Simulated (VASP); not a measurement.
# GdAl2: structure and properties in VASP, part 2 of 15

What structure does GdAl2 take at this level, and what are its properties? The start is a computed cell from the Materials Project.

VASP 6.6.1, plane waves and PAW; the level of theory is named at each step.

So far: The structure; Magnetic order: ferromagnetic.

### Step 2. Magnetic order: ferromagnetic (continued)

Level of this step: r2SCAN with rVV10, DFT+U (Gd f 5 eV), spin-polarised from a ferromagnetic start; plane waves and PAW (Gd, Al) (VASP).

OUTCAR, selected parts (step 2):

```text
ion  position               nearest neighbor table
   1  0.500  0.500  0.500-   5 3.27   4 3.27   6 3.27   3 3.27   3 3.27   6 3.27   3 3.27   4 3.27
                             5 3.27   4 3.27   5 3.27   6 3.27   2 3.41   2 3.41   2 3.41   2 3.41
   2  0.750  0.750  0.750-   6 3.27   4 3.27   5 3.27   3 3.27   4 3.27   5 3.27   3 3.27   5 3.27
                             6 3.27   3 3.27   4 3.27   6 3.27   1 3.41   1 3.41   1 3.41   1 3.41
   3  0.125  0.125  0.125-   4 2.79   5 2.79   6 2.79   6 2.79   5 2.79   4 2.79   1 3.27   2 3.27
                             1 3.27   2 3.27   1 3.27   2 3.27
   4  0.625  0.125  0.125-   3 2.79   6 2.79   5 2.79   3 2.79   5 2.79   6 2.79   2 3.27   1 3.27
                             2 3.27   1 3.27   1 3.27   2 3.27
   5  0.125  0.625  0.125-   3 2.79   6 2.79   3 2.79   4 2.79   6 2.79   4 2.79   1 3.27   2 3.27
                             2 3.27   1 3.27   1 3.27   2 3.27
   6  0.125  0.125  0.625-   3 2.79   3 2.79   4 2.79   5 2.79   5 2.79   4 2.79   1 3.27   2 3.27
                             1 3.27   2 3.27   1 3.27   2 3.27

  LATTYP: Found a face centered cubic cell.
 ALAT       =     7.8843878230

 Subroutine GETGRP returns: Found 48 space group operations
 (whereof 24 operations were pure point group operations)

The static configuration has the point symmetry T_d .
 The point group associated with its full space group is O_h .

 Found     10 irreducible k-points:

   k-points           NKPTS =     10   k-points in BZ     NKDIM =     10   number of bands    NBANDS=     42

   dimension x,y,z NGX =    40 NGY =   40 NGZ =   40
   dimension x,y,z NGXF=    80 NGYF=   80 NGZF=   80

   ENCUT  =  450.0 eV  33.07 Ry    5.75 a.u.   9.64  9.64  9.64*2*pi/ulx,y,z

   NELECT =      48.0000    total number of electrons

 k-points in reciprocal lattice and weights: Automatic mesh
   0.00000000  0.00000000  0.00000000       0.008
   0.20000000  0.00000000  0.00000000       0.064
   0.40000000  0.00000000  0.00000000       0.064
   0.20000000  0.20000000  0.00000000       0.048
   0.40000000  0.20000000  0.00000000       0.192
  -0.40000000  0.20000000  0.00000000       0.192
  -0.20000000  0.20000000  0.00000000       0.096
   0.40000000  0.40000000  0.00000000       0.048
  -0.40000000  0.40000000  0.00000000       0.096
  -0.40000000  0.40000000  0.20000000       0.192

atom =   1  type =  1  l = 3

 onsite density matrix

spin component  1

  0.9898  0.0000 -0.0001  0.0000  0.0000 -0.0000  0.0000
  0.0000  0.9892 -0.0000 -0.0000 -0.0000  0.0000  0.0000
 -0.0001 -0.0000  0.9899  0.0000 -0.0000 -0.0000 -0.0000
  0.0000 -0.0000  0.0000  0.9898 -0.0000 -0.0000  0.0000
  0.0000 -0.0000 -0.0000 -0.0000  0.9899 -0.0000  0.0001
 -0.0000  0.0000 -0.0000 -0.0000 -0.0000  0.9900 -0.0000
  0.0000  0.0000 -0.0000  0.0000  0.0001 -0.0000  0.9898

spin component  2

  0.0021 -0.0000  0.0002 -0.0000 -0.0000  0.0000  0.0000
 -0.0000  0.0007  0.0000  0.0000  0.0000 -0.0000 -0.0000
  0.0002  0.0000  0.0019 -0.0000  0.0000 -0.0000  0.0000
 -0.0000  0.0000 -0.0000  0.0022  0.0000 -0.0000  0.0000
 -0.0000  0.0000  0.0000  0.0000  0.0019 -0.0000 -0.0002
  0.0000 -0.0000 -0.0000 -0.0000 -0.0000  0.0018  0.0000
  0.0000 -0.0000  0.0000  0.0000 -0.0002  0.0000  0.0021

 occupancies and eigenvectors

  o =  0.0007  v =  0.0000  0.0000  0.0000  0.0000  0.0000  0.0000  0.0000  0.0000 -1.0000 -0.0000  0.0000  0.0000  0.0000 -0.0000      0.0000  0.0000  0.0000  0.0000  0.0000  0.0000  0.0000  0.0000  0.0000  0.0000  0.0000  0.0000  0.0000  0.0000
  o =  0.0018  v =  0.0000  0.0000  0.0000  0.0000  0.0000  0.0000  0.0000  0.6124  0.0000 -0.7906 -0.0000 -0.0000 -0.0000 -0.0000      0.0000  0.0000  0.0000  0.0000  0.0000  0.0000  0.0000  0.0000  0.0000  0.0000  0.0000  0.0000  0.0000  0.0000
  o =  0.0018  v =  0.0000  0.0000  0.0000  0.0000  0.0000  0.0000  0.0000  0.0000 -0.0000 -0.0000 -0.0000  0.7906  0.0000  0.6124      0.0000  0.0000  0.0000  0.0000  0.0000  0.0000  0.0000  0.0000  0.0000  0.0000  0.0000  0.0000  0.0000  0.0000
  o =  0.0018  v =  0.0000  0.0000  0.0000  0.0000  0.0000  0.0000  0.0000  0.0000  0.0000  0.0000 -0.0000  0.0000 -1.0000  0.0000      0.0000  0.0000  0.0000  0.0000  0.0000  0.0000  0.0000  0.0000  0.0000  0.0000  0.0000  0.0000  0.0000  0.0000
  o =  0.0022  v =  0.0000  0.0000  0.0000  0.0000  0.0000  0.0000  0.0000  0.7906 -0.0000  0.6124  0.0000  0.0001 -0.0000 -0.0001      0.0000  0.0000  0.0000  0.0000  0.0000  0.0000  0.0000  0.0000  0.0000  0.0000  0.0000  0.0000  0.0000  0.0000
  o =  0.0022  v =  0.0000  0.0000  0.0000  0.0000  0.0000  0.0000  0.0000 -0.0001  0.0000 -0.0001 -0.0000  0.6124 -0.0000 -0.7906      0.0000  0.0000  0.0000  0.0000  0.0000  0.0000  0.0000  0.0000  0.0000  0.0000  0.0000  0.0000  0.0000  0.0000
  o =  0.0022  v =  0.0000  0.0000  0.0000  0.0000  0.0000  0.0000  0.0000 -0.0000  0.0000 -0.0000  1.0000  0.0000 -0.0000 -0.0000      0.0000  0.0000  0.0000  0.0000  0.0000  0.0000  0.0000  0.0000  0.0000  0.0000  0.0000  0.0000  0.0000  0.0000
  o =  0.9892  v =  0.0000 -1.0000 -0.0000  0.0000 -0.0000 -0.0000 -0.0000  0.0000  0.0000  0.0000  0.0000  0.0000  0.0000  0.0000      0.0000  0.0000  0.0000  0.0000  0.0000  0.0000  0.0000  0.0000  0.0000  0.0000  0.0000  0.0000  0.0000  0.0000
  o =  0.9898  v =  0.0000  0.0000  0.0000  0.9986  0.0328  0.0000 -0.0423  0.0000  0.0000  0.0000  0.0000  0.0000  0.0000  0.0000      0.0000  0.0000  0.0000  0.0000  0.0000  0.0000  0.0000  0.0000  0.0000  0.0000  0.0000  0.0000  0.0000  0.0000
  o =  0.9898  v =  0.0000 -0.0000 -0.0000  0.0535 -0.6115 -0.0000  0.7894  0.0000  0.0000  0.0000  0.0000  0.0000  0.0000  0.0000      0.0000  0.0000  0.0000  0.0000  0.0000  0.0000  0.0000  0.0000  0.0000  0.0000  0.0000  0.0000  0.0000  0.0000
  o =  0.9898  v = -0.7906  0.0000 -0.6124  0.0000  0.0000 -0.0000  0.0000  0.0000  0.0000  0.0000  0.0000  0.0000  0.0000  0.0000      0.0000  0.0000  0.0000  0.0000  0.0000  0.0000  0.0000  0.0000  0.0000  0.0000  0.0000  0.0000  0.0000  0.0000
  o =  0.9900  v =  0.0000  0.0000  0.0000  0.0000  0.0185 -0.9997  0.0143  0.0000  0.0000  0.0000  0.0000  0.0000  0.0000  0.0000      0.0000  0.0000  0.0000  0.0000  0.0000  0.0000  0.0000  0.0000  0.0000  0.0000  0.0000  0.0000  0.0000  0.0000
  o =  0.9900  v =  0.0000 -0.0000  0.0000 -0.0000  0.7904  0.0234  0.6122  0.0000  0.0000  0.0000  0.0000  0.0000  0.0000  0.0000      0.0000  0.0000  0.0000  0.0000  0.0000  0.0000  0.0000  0.0000  0.0000  0.0000  0.0000  0.0000  0.0000  0.0000
[...]
o =  0.0022  v =  0.0000  0.0000  0.0000  0.0000  0.0000  0.0000  0.0000 -0.7906 -0.0000 -0.6124 -0.0000 -0.0000 -0.0000  0.0001      0.0000  0.0000  0.0000  0.0000  0.0000  0.0000  0.0000  0.0000  0.0000  0.0000  0.0000  0.0000  0.0000  0.0000
  o =  0.0022  v =  0.0000  0.0000  0.0000  0.0000  0.0000  0.0000  0.0000 -0.0000 -0.0000 -0.0000  1.0000  0.0000  0.0000 -0.0000      0.0000  0.0000  0.0000  0.0000  0.0000  0.0000  0.0000  0.0000  0.0000  0.0000  0.0000  0.0000  0.0000  0.0000
  o =  0.0022  v =  0.0000  0.0000  0.0000  0.0000  0.0000  0.0000  0.0000  0.0001  0.0000  0.0000  0.0000 -0.6124  0.0000  0.7906      0.0000  0.0000  0.0000  0.0000  0.0000  0.0000  0.0000  0.0000  0.0000  0.0000  0.0000  0.0000  0.0000  0.0000
  o =  0.9892  v = -0.0000 -1.0000 -0.0000 -0.0000  0.0000 -0.0000 -0.0000  0.0000  0.0000  0.0000  0.0000  0.0000  0.0000  0.0000      0.0000  0.0000  0.0000  0.0000  0.0000  0.0000  0.0000  0.0000  0.0000  0.0000  0.0000  0.0000  0.0000  0.0000
  o =  0.9898  v =  0.0000  0.0000  0.0000 -1.0000  0.0052  0.0000 -0.0067  0.0000  0.0000  0.0000  0.0000  0.0000  0.0000  0.0000      0.0000  0.0000  0.0000  0.0000  0.0000  0.0000  0.0000  0.0000  0.0000  0.0000  0.0000  0.0000  0.0000  0.0000
  o =  0.9898  v = -0.0007  0.0000 -0.0005  0.0084  0.6124 -0.0000 -0.7905  0.0000  0.0000  0.0000  0.0000  0.0000  0.0000  0.0000      0.0000  0.0000  0.0000  0.0000  0.0000  0.0000  0.0000  0.0000  0.0000  0.0000  0.0000  0.0000  0.0000  0.0000
  o =  0.9898  v =  0.7906 -0.0000  0.6124  0.0000  0.0005  0.0000 -0.0007  0.0000  0.0000  0.0000  0.0000  0.0000  0.0000  0.0000      0.0000  0.0000  0.0000  0.0000  0.0000  0.0000  0.0000  0.0000  0.0000  0.0000  0.0000  0.0000  0.0000  0.0000
  o =  0.9900  v = -0.0000 -0.0000  0.0000  0.0000 -0.0005  1.0000 -0.0004  0.0000  0.0000  0.0000  0.0000  0.0000  0.0000  0.0000      0.0000  0.0000  0.0000  0.0000  0.0000  0.0000  0.0000  0.0000  0.0000  0.0000  0.0000  0.0000  0.0000  0.0000
  o =  0.9900  v = -0.6124 -0.0000  0.7906  0.0000  0.0001 -0.0000  0.0001  0.0000  0.0000  0.0000  0.0000  0.0000  0.0000  0.0000      0.0000  0.0000  0.0000  0.0000  0.0000  0.0000  0.0000  0.0000  0.0000  0.0000  0.0000  0.0000  0.0000  0.0000
  o =  0.9900  v =  0.0001 -0.0000 -0.0001 -0.0000  0.7906  0.0007  0.6124  0.0000  0.0000  0.0000  0.0000  0.0000  0.0000  0.0000      0.0000  0.0000  0.0000  0.0000  0.0000  0.0000  0.0000  0.0000  0.0000  0.0000  0.0000  0.0000  0.0000  0.0000

 average (electrostatic) potential at core
       1 -46.6826       2 -46.6826       3 -77.1211       4 -77.1211       5 -77.1211
       6 -77.1211

 E-fermi :   5.9130

 spin component 1
 k-point     1 :       0.0000    0.0000    0.0000
  band No.  band energies     occupation
    ...
     28       3.1587      1.00000
     29       3.1587      1.00000
     30       3.1587      1.00000
     31       3.2467      1.00000
     32       3.2467      1.00000
     33       6.1563     -0.03545
     34       8.2854     -0.00000
     35       8.2854     -0.00000
     36       8.2854     -0.00000
     37       9.7667     -0.00000
    ...

 k-point     2 :       0.2000    0.0000    0.0000
  band No.  band energies     occupation
    ...
     28       3.3816      1.00000
     29       3.3816      1.00000
     30       4.2170      1.00000
     31       4.2170      1.00000
     32       4.5373      1.00000
     33       7.0174     -0.00000
     34       7.6802     -0.00000
     35       8.3190     -0.00000
     36       8.3191     -0.00000
     37       9.0682     -0.00000
    ...

 k-point     3 :       0.4000    0.0000    0.0000
  band No.  band energies     occupation
    ...
     28       3.7996      1.00000
     29       3.7996      1.00000
     30       5.0859      1.00000
     31       5.0859      1.00000
     32       5.1272      1.00000
     33       7.4282     -0.00000
     34       7.7968     -0.00000
     35       7.7968     -0.00000
     36       8.7210     -0.00000
     37       8.8225     -0.00000
    ...

 k-point     4 :       0.2000    0.2000    0.0000
  band No.  band energies     occupation
    ...
     28       3.0107      1.00000
     29       3.6199      1.00000
     30       4.2892      1.00000
     31       4.2892      1.00000
     32       4.7427      1.00000
     33       7.4168     -0.00000
     34       8.0183     -0.00000
     35       8.0184     -0.00000
     36       8.1311     -0.00000
     37       8.5366     -0.00000
    ...

 k-point     5 :       0.4000    0.2000    0.0000
  band No.  band energies     occupation
    ...
     28       3.5480      1.00000
     29       4.0821      1.00000
     30       4.4454      1.00000
     31       5.0728      1.00000
     32       5.5766      1.01933
     33       7.1982     -0.00000
     34       7.3572     -0.00000
     35       7.7985     -0.00000
     36       8.1124     -0.00000
     37       8.7402     -0.00000
    ...

 k-point     6 :      -0.4000    0.2000    0.0000
  band No.  band energies     occupation
    ...
     28       3.7121      1.00000
     29       4.0518      1.00000
     30       4.7633      1.00000
     31       5.2559      1.00002
     32       5.8516      0.74675
     33       6.5899     -0.00001
     34       7.1995     -0.00000
     35       7.4187     -0.00000
     36       8.9891     -0.00000
     37       9.1621     -0.00000
    ...

  Total       -0.2295109     -0.2295109     -0.2295109     -0.0000000      0.0000000      0.0000000
  in kB       -3.0010267     -3.0010267     -3.0010267     -0.0000000      0.0000000      0.0000000
  external PRESSURE =      -3.0010267 kB  Pullay stress =       0.0000000 kB

  energy-cutoff  :      450.00
  volume of cell :      122.53
      direct lattice vectors                 reciprocal lattice vectors
     0.000000000  3.942193911  3.942193911    -0.126832929  0.126832929  0.126832929
     3.942193911  0.000000000  3.942193911     0.126832929 -0.126832929  0.126832929
     3.942193911  3.942193911  0.000000000     0.126832929  0.126832929 -0.126832929

 POSITION                                       TOTAL-FORCE (eV/Angst)
 -----------------------------------------------------------------------------------
      3.94219      3.94219      3.94219        -0.000000     -0.000000     -0.000000
      5.91329      5.91329      5.91329         0.000000      0.000000      0.000000
      0.98555      0.98555      0.98555        -0.000000     -0.000000      0.000000
      0.98555      2.95665      2.95665        -0.000000     -0.000000      0.000000
      2.95665      0.98555      2.95665        -0.000000     -0.000000      0.000000
      2.95665      2.95665      0.98555        -0.000000     -0.000000      0.000000
 -----------------------------------------------------------------------------------
    total drift:                               -0.000000     -0.000000      0.000000

  FREE ENERGIE OF THE ION-ELECTRON SYSTEM (eV)
  ---------------------------------------------------
  free  energy   TOTEN  =      -110.7959701976 eV

  energy  without entropy=     -110.7984480224  energy(sigma->0) =     -110.79679614

 total charge
# of ion       s       p       d       f       tot
--------------------------------------------------
    1        2.043   5.629   0.639   6.935  15.247
    2        2.043   5.629   0.639   6.935  15.247
    3        0.412   0.399   0.000   0.000   0.811
    4        0.412   0.399   0.000   0.000   0.811
    5        0.412   0.399   0.000   0.000   0.811
    6        0.412   0.399   0.000   0.000   0.811
--------------------------------------------------
tot          5.736  12.854   1.278  13.871  33.739

 magnetization (x)
# of ion       s       p       d       f       tot
--------------------------------------------------
    1        0.001  -0.113   0.250   6.911   7.048
    2        0.001  -0.113   0.250   6.911   7.048
    3       -0.019  -0.010   0.000   0.000  -0.029
    4       -0.019  -0.010   0.000   0.000  -0.029
    5       -0.019  -0.010   0.000   0.000  -0.029
    6       -0.019  -0.010   0.000   0.000  -0.029
--------------------------------------------------
tot         -0.075  -0.265   0.500  13.821  13.981

[... 6 further parts left out ...]
```

The k-mesh is coarse for a metal. The PAW data sets were made with PBE, which is usual practice but a small mismatch for other functionals.

This step gave:

- electronic steps: 18
- electrons: 48
- bands: 42
- irreducible k points: 10
- symmetry operations: 48
- free energy (TOTEN): -110.7960 eV
- energy at zero smearing: -110.7968 eV
- Fermi energy: 5.913 eV
- pressure: -0.3001 GPa
- moment of the cell, from the last line of the log: 15.33 μB
- metallic: yes

Spin moment in the PAW sphere by atom:

```
atom  spin moment in the PAW sphere (μB)
 Gd1                                7.05
 Gd2                                7.05
 Al3                               -0.03
 Al4                               -0.03
 Al5                               -0.03
 Al6                               -0.03
```

The run ends ferromagnetic with a largest moment of 7.05 μB, and the mesh shows no gap.

Measured cost of this study's runs, whether or not they are used above (VASP, r2SCAN+U+rVV10, spin-polarised, GdAl2, cutoff 450 eV), all on 8 MPI ranks of Intel Xeon 6975P-C (Granite Rapids), shared host:

| run | atoms | k-mesh | runs | wall time |
| --- | --- | --- | --- | --- |
| SCF | 6 | 5×5×5 | 2 | 2.2 to 2.5 min each |
| SCF | 12 | 5×5×5 | 1 | 12 min |
| SCF | 12 | 4×4×3 | 1 | 5.5 min |
| cell relaxation | 6 | 4×4×4 | 1 | 4.6 min |
| SCF | 6 | 4×4×4 | 1 | 47 s |
| SCF and bands | 6 | 4×4×4 | 1 | 7.1 min |
| SCF and DOS | 6 | 6×6×6 | 1 | 2.2 min |
| SCF and field gradients | 6 | 4×4×4 | 1 | 2.1 min |

(Continued in part 3 of 15.)

[Lines on the potential files, build, host, timing and source positions are cut from VASP's logs without a mark.]

[Logs are printed without paths, hosts, clocks, repeated set-up lines and the standing remarks that a program may print on its own settings, such as how far it seeks lower states.]

[Hosts, paths, dates, database ids (printed as entryN), source tags and the programs' standing remarks are cut or masked in the printed files.]

[A measured line is paired with the nearest computed mode of its activity, which favours agreement.]

[In band tables of VASP the shares of atoms and orbitals are scaled to a sum of 1 inside the atoms' spheres.]
